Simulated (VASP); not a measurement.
# MnGe: magnetic orders

Aim: compare collinear orders of MnGe. The start is a computed cell from the Materials Project.

Method: PBE, spin-polarised, from parallel moments; plane waves and PAW (Mn_pv, Ge_d), in the first sound run; inputs show where later runs differ, in VASP 6.6.1.

**1. The structure**

The structure is cubic, space group P2_13 (No. 198). The conventional cell has a = 4.725 Å, b = 4.725 Å, c = 4.725 Å, α = 90.00°, β = 90.00°, γ = 90.00°. Mn has 7 Ge at 2.41 to 2.65 Å nearest. Nearest to Ge lie 7 Mn at 2.41 to 2.65 Å. Farther neighbours are not listed.

**2. Magnetic order, 8 atoms, start order ferro**

Each run starts from other signs of the moments at the same geometry and cutoff; gentle mixing helps it keep them. Any wave vector in a name is a fraction of the reciprocal vectors of the first cell as typed.

File INCAR:

```
SYSTEM = MnGe
PREC = Normal
ENCUT = 380
EDIFF = 1E-06
NELM = 150
ISMEAR = -1
SIGMA = 0.05
LREAL = .FALSE.
ALGO = Normal
GGA = PE
NBANDS = 68
ISPIN = 2
MAGMOM = 3.5 3.5 3.5 3.5 0 0 0 0
LASPH = .TRUE.
LMAXMIX = 4
LORBIT = 11
LWAVE = .FALSE.
LCHARG = .TRUE.
KPAR = 4
AMIX = 0.2
BMIX = 1E-04
AMIX_MAG = 0.8
BMIX_MAG = 1E-04
```

File POSCAR:

```
MnGe
1.0
    4.7250030600      0.0000000000      0.0000000000
    0.0000000000      4.7250030600      0.0000000000
    0.0000000000      0.0000000000      4.7250030600
Mn Ge
4 4
Direct
    0.6371118200      0.1371118200      0.3628881800
    0.1371118200      0.3628881800      0.6371118200
    0.3628881800      0.6371118200      0.1371118200
    0.8628881800      0.8628881800      0.8628881800
    0.3423633700      0.8423633700      0.6576366300
    0.8423633700      0.6576366300      0.3423633700
    0.6576366300      0.3423633700      0.8423633700
    0.1576366300      0.1576366300      0.1576366300
```

File KPOINTS:

```
Automatic mesh
0
Gamma
8 8 8
0 0 0
```

The projector-augmented-wave data sets are Mn_pv and Ge_d (PBE family, release 64).

The run is started by

```
mpirun -np 4 vasp_std
```

Log:

```text
[banner, memory and clock lines left out]
running    4 mpi-ranks, on    1 nodes
 distrk:  each k-point on    1 cores,    4 groups
 distr:  one band on    1 cores,    1 groups

 POSCAR found type information on POSCAR MnGe
 POSCAR found :  2 types and       8 ions
 LDA part: xc-table for (Slater+PW92), standard interpolation
 POSCAR, INCAR and KPOINTS ok, starting setup
 FFT: planning ... GRIDC
 FFT: planning ... GRID_SOFT
 FFT: planning ... GRID
 WAVECAR not read
 entering main loop
       N       E                     dE             d eps       ncg     rms          rms(c)
DAV:   1     0.125290592815E+04    0.12529E+04   -0.42329E+04 15584   0.356E+03
DAV:   2     0.174893428663E+03   -0.10780E+04   -0.10369E+04 12240   0.897E+02
DAV:   3    -0.438647964196E+02   -0.21876E+03   -0.20799E+03 12284   0.252E+02
DAV:   4    -0.591573009493E+02   -0.15293E+02   -0.14996E+02 14140   0.733E+01
DAV:   5    -0.596093884786E+02   -0.45209E+00   -0.45059E+00 13624   0.146E+01    0.307E+01
DAV:   6    -0.553877178644E+02    0.42217E+01   -0.22962E+01 13404   0.287E+01    0.991E+00
DAV:   7    -0.552211177555E+02    0.16660E+00   -0.17725E+00 13152   0.905E+00    0.732E+00
DAV:   8    -0.550232676130E+02    0.19785E+00   -0.38948E-01 14852   0.416E+00    0.392E+00
DAV:   9    -0.549668723363E+02    0.56395E-01   -0.17342E-01 14096   0.253E+00    0.127E+00
DAV:  10    -0.549660985669E+02    0.77377E-03   -0.33917E-02 12968   0.160E+00    0.451E-01
DAV:  11    -0.549643632300E+02    0.17353E-02   -0.71247E-03 15880   0.788E-01    0.191E-01
DAV:  12    -0.549644678190E+02   -0.10459E-03   -0.11493E-03 13312   0.202E-01    0.924E-02
DAV:  13    -0.549644883441E+02   -0.20525E-04   -0.82118E-05 14608   0.674E-02    0.413E-02
DAV:  14    -0.549644846329E+02    0.37112E-05   -0.34229E-05 14492   0.455E-02    0.196E-02
DAV:  15    -0.549644864320E+02   -0.17991E-05   -0.56136E-06  9908   0.172E-02    0.871E-03
DAV:  16    -0.549644868286E+02   -0.39659E-06   -0.15785E-06  6952   0.106E-02
   1 F= -.54964487E+02 E0= -.54948504E+02  d E =-.319655E-01  mag=     7.8568
```

Elapsed: 53 s, on 4 MPI ranks of Intel Xeon Platinum 8488C (Sapphire Rapids), shared host; peak memory 1.4 GiB; 3.3 min of CPU time.

The logs omit lines about the potential files and the build; timing stands in the text.

From OUTCAR (step 2):

```text
ion  position               nearest neighbor table
   1  0.637  0.137  0.363-   5 2.41   6 2.47   7 2.47   8 2.47   8 2.65   6 2.65   7 2.65   4 2.90
                             2 2.90   4 2.90   3 2.90   3 2.90   2 2.90
   2  0.137  0.363  0.637-   6 2.41   5 2.47   7 2.47   8 2.47   7 2.65   8 2.65   5 2.65   4 2.90
                             1 2.90   3 2.90   4 2.90   3 2.90   1 2.90
   3  0.363  0.637  0.137-   7 2.41   6 2.47   5 2.47   8 2.47   8 2.65   5 2.65   6 2.65   4 2.90
                             1 2.90   2 2.90   1 2.90   4 2.90   2 2.90
   4  0.863  0.863  0.863-   8 2.41   6 2.47   7 2.47   5 2.47   6 2.65   7 2.65   5 2.65   1 2.90
                             2 2.90   2 2.90   3 2.90   3 2.90   1 2.90
   5  0.342  0.842  0.658-   1 2.41   2 2.47   3 2.47   4 2.47   4 2.65   2 2.65   3 2.65
   6  0.842  0.658  0.342-   2 2.41   1 2.47   3 2.47   4 2.47   3 2.65   4 2.65   1 2.65
   7  0.658  0.342  0.842-   3 2.41   2 2.47   1 2.47   4 2.47   4 2.65   1 2.65   2 2.65
   8  0.158  0.158  0.158-   4 2.41   2 2.47   3 2.47   1 2.47   2 2.65   3 2.65   1 2.65

  LATTYP: Found a simple cubic cell.
 ALAT       =     4.7250030600

 Subroutine GETGRP returns: Found 12 space group operations
 (whereof  3 operations were pure point group operations)

The static configuration has the point symmetry C_3 .
 The point group associated with its full space group is T   .

 Found     45 irreducible k-points:

   k-points           NKPTS =     45   k-points in BZ     NKDIM =     45   number of bands    NBANDS=     68

   dimension x,y,z NGX =    24 NGY =   24 NGZ =   24
   dimension x,y,z NGXF=    48 NGYF=   48 NGZF=   48

   ENCUT  =  380.0 eV  27.93 Ry    5.28 a.u.   7.51  7.51  7.51*2*pi/ulx,y,z

   NELECT =     108.0000    total number of electrons

 k-points in reciprocal lattice and weights: Automatic mesh
   0.00000000  0.00000000  0.00000000       0.002
   0.12500000  0.00000000  0.00000000       0.012
   0.25000000  0.00000000  0.00000000       0.012
   0.37500000  0.00000000  0.00000000       0.012
   0.50000000  0.00000000  0.00000000       0.006
   0.12500000  0.12500000  0.00000000       0.023
   0.25000000  0.12500000  0.00000000       0.023
  -0.12500000  0.25000000  0.00000000       0.023
   0.37500000  0.12500000  0.00000000       0.023
[...]
0.50000000  0.50000000  0.37500000       0.012
   0.50000000  0.50000000  0.50000000       0.002

 average (electrostatic) potential at core
       1 -64.9992       2 -64.9992       3 -64.9992       4 -64.9992       5 -69.6518
       6 -69.6518       7 -69.6518       8 -69.6518

 E-fermi :   9.4705

 spin component 1
 k-point     1 :       0.0000    0.0000    0.0000
  band No.  band energies     occupation
    ...
     55       8.6748      1.00000
     56       8.6748      1.00000
     57       9.3671      0.88760
     58       9.3671      0.88760
     59       9.3671      0.88760
     60      11.2822      0.00000
     61      11.2822      0.00000
     62      11.2822      0.00000
     63      12.4567      0.00000
     64      12.4567      0.00000
    ...

 k-point     2 :       0.1250    0.0000    0.0000
  band No.  band energies     occupation
    ...
     54       8.6487      1.00000
     55       8.6859      1.00000
     56       8.8878      0.99999
     57       9.2344      0.99117
     58       9.3366      0.93565
     59       9.6667      0.01937
     60      10.8750      0.00000
     61      11.1402      0.00000
     62      11.4740      0.00000
     63      11.9275      0.00000
    ...

 k-point     3 :       0.2500    0.0000    0.0000
  band No.  band energies     occupation
    ...
     54       8.5770      1.00000
     55       8.7205      1.00000
     56       8.9220      0.99998
     57       9.1435      0.99855
     58       9.2522      0.98746
     59      10.2996      0.00000
     60      10.5864      0.00000
     61      10.8978      0.00000
     62      11.2712      0.00000
     63      11.4301      0.00000
    ...

 k-point     4 :       0.3750    0.0000    0.0000
  band No.  band energies     occupation
    ...
     54       8.4960      1.00000
     55       8.7902      1.00000
     56       8.8874      0.99999
     57       9.0672      0.99969
     58       9.1322      0.99885
     59      10.4645      0.00000
     60      10.5289      0.00000
     61      10.6637      0.00000
     62      10.8406      0.00000
     63      12.1529      0.00000
    ...

 k-point     5 :       0.5000    0.0000    0.0000
  band No.  band energies     occupation
    ...
     54       8.4300      1.00000
     55       8.8718      0.99999
     56       8.8718      0.99999
     57       9.0334      0.99984
     58       9.0334      0.99984
     59      10.4952      0.00000
     60      10.4952      0.00000
     61      10.6086      0.00000
     62      10.6086      0.00000
     63      13.1421      0.00000
    ...

 k-point     6 :       0.1250    0.1250    0.0000
  band No.  band energies     occupation
    ...
     54       8.6169      1.00000
     55       8.6717      1.00000
     56       8.9119      0.99999
     57       9.1790      0.99707
     58       9.4478      0.61126
     59       9.6977      0.01051
     60      10.7702      0.00000
     61      10.9189      0.00000
     62      11.6093      0.00000
     63      11.9173      0.00000
    ...

  Total        1.5643452      1.5643452      1.5643452      0.0000000      0.0000000      0.0000000
  in kB       23.7594777     23.7594777     23.7594777      0.0000000      0.0000000      0.0000000
  external PRESSURE =      23.7594777 kB  Pullay stress =       0.0000000 kB

  energy-cutoff  :      380.00
  volume of cell :      105.49
      direct lattice vectors                 reciprocal lattice vectors
     4.725003060  0.000000000  0.000000000     0.211640075  0.000000000  0.000000000
     0.000000000  4.725003060  0.000000000     0.000000000  0.211640075  0.000000000
     0.000000000  0.000000000  4.725003060     0.000000000  0.000000000  0.211640075

 POSITION                                       TOTAL-FORCE (eV/Angst)
 -----------------------------------------------------------------------------------
      3.01036      0.64785      1.71465         0.004399      0.004399     -0.004399
      0.64785      1.71465      3.01036         0.004399     -0.004399      0.004399
      1.71465      3.01036      0.64785        -0.004399      0.004399      0.004399
      4.07715      4.07715      4.07715        -0.004399     -0.004399     -0.004399
      1.61767      3.98017      3.10734         0.052777      0.052777     -0.052777
      3.98017      3.10734      1.61767         0.052777     -0.052777      0.052777
      3.10734      1.61767      3.98017        -0.052777      0.052777      0.052777
      0.74483      0.74483      0.74483        -0.052777     -0.052777     -0.052777
 -----------------------------------------------------------------------------------
    total drift:                                0.000007      0.000007      0.000000

  FREE ENERGIE OF THE ION-ELECTRON SYSTEM (eV)
  ---------------------------------------------------
  free  energy   TOTEN  =       -54.9644868286 eV

  energy  without entropy=      -54.9325213274  energy(sigma->0) =      -54.94850408

 total charge
# of ion       s       p       d       tot
------------------------------------------
    1        0.291   6.304   5.209  11.803
    2        0.291   6.304   5.209  11.803
    3        0.291   6.304   5.209  11.803
    4        0.291   6.304   5.209  11.803
    5        1.122   1.267  10.101  12.490
    6        1.122   1.267  10.101  12.490
    7        1.122   1.267  10.101  12.490
    8        1.122   1.267  10.101  12.490
--------------------------------------------------
tot          5.652  30.284  61.239  97.175

 magnetization (x)
# of ion       s       p       d       tot
------------------------------------------
    1        0.002   0.003   2.110   2.116
    2        0.002   0.003   2.110   2.116
    3        0.002   0.003   2.110   2.116
    4        0.002   0.003   2.110   2.116
    5       -0.027  -0.109   0.006  -0.129
    6       -0.027  -0.109   0.006  -0.129
    7       -0.027  -0.109   0.006  -0.129
    8       -0.027  -0.109   0.006  -0.129
--------------------------------------------------
tot         -0.098  -0.422   8.466   7.946

[... 6 further parts left out ...]
```

The magnetic state follows from one typed start and may not be the lowest.

This step gave:

```yaml
electronic_cycles: 16
electrons: 108
free_energy_toten: -54.9645 eV
energy_at_zero_smearing: -54.9485 eV
fermi_energy: 9.470 eV
moment_of_the_cell_from_the_last_line_of_the_log: 7.857 μB
metallic: yes
```

Spin moment in the PAW sphere by atom:

| atom | spin moment in the PAW sphere (μB) |
| --- | --- |
| Mn1 | 2.12 |
| Mn2 | 2.12 |
| Mn3 | 2.12 |
| Mn4 | 2.12 |
| Ge5 | -0.13 |
| Ge6 | -0.13 |
| Ge7 | -0.13 |
| Ge8 | -0.13 |

Force by atom:

| atom | x (eV/Å) | y (eV/Å) | z (eV/Å) | size |
| --- | --- | --- | --- | --- |
| Mn1 | 0.0044 | 0.0044 | -0.0044 | 0.0076 |
| Mn2 | 0.0044 | -0.0044 | 0.0044 | 0.0076 |
| Mn3 | -0.0044 | 0.0044 | 0.0044 | 0.0076 |
| Mn4 | -0.0044 | -0.0044 | -0.0044 | 0.0076 |
| Ge5 | 0.0528 | 0.0528 | -0.0528 | 0.0914 |
| Ge6 | 0.0528 | -0.0528 | 0.0528 | 0.0914 |
| Ge7 | -0.0528 | 0.0528 | 0.0528 | 0.0914 |
| Ge8 | -0.0528 | -0.0528 | -0.0528 | 0.0914 |

Spin density in the ac plane at fractional y = 0.137, with atoms of Mn and Ge within 0.2 Å of it.

Ten even steps from '0' (0.0 e/Å³) to '9' (2.9 e/Å³), each cell a mean:
```
00000000000000
00000000000000
00000000000000
00000000000000
00000000000000
00000000000000
00000000010000
00000001462000
00000002894100
00000002673000
00000000120000
00000000000000
00000000000000
00000000000000
```
Columns run along a (4.7 Å), rows up along c (4.7 Å). Atoms in or near the plane, at fractional coordinates: Mn at (0.64, 0.36), Ge at (0.16, 0.16).

Valence density in the ac plane at fractional y = 0.137, with atoms of Mn and Ge within 0.2 Å of it. It is the smooth field of the valence electrons, not physical close to the nuclei.

Ten steps, logarithmic in the rise over the least value, from '_' (0 e/Å³) to '@' (16 e/Å³), each cell a mean:
```
..::::..________............
......__________..::::......
__....________....::::....__
__......______............__
__......................____
__................::..______
____..........::==++--..____
__..........::++%%%%##--..__
..::::::....::##@@@@%%==....
::++++++::..::**%%@@##==....
++%%@@%%++::..--++**==::....
**@@@@@@++::....::::......::
++%%@@%%==..______....__....
::++**++::________..........
```
Columns run along a (4.7 Å), rows up along c (4.7 Å). Atoms in or near the plane, at fractional coordinates: Mn at (0.64, 0.36), Ge at (0.16, 0.16).

The largest moment at the end is 2.12 μB, and the moments of the cell sum to 7.86 μB.

(Continued in part 2 of 3.)

[Lines on the potential files, build, host, timing and source positions are cut from VASP's logs without a mark.]

[Logs are printed without paths, hosts, clocks, repeated set-up lines and the standing remarks that a program may print on its own settings, such as how far it seeks lower states.]

[Hosts, paths, dates, database ids (printed as entryN), source tags and the programs' standing remarks are cut or masked in the printed files.]

[Runs that stopped without an error message from VASP are left out.]

[In band tables of VASP the shares of atoms and orbitals are scaled to a sum of 1 inside the atoms' spheres.]
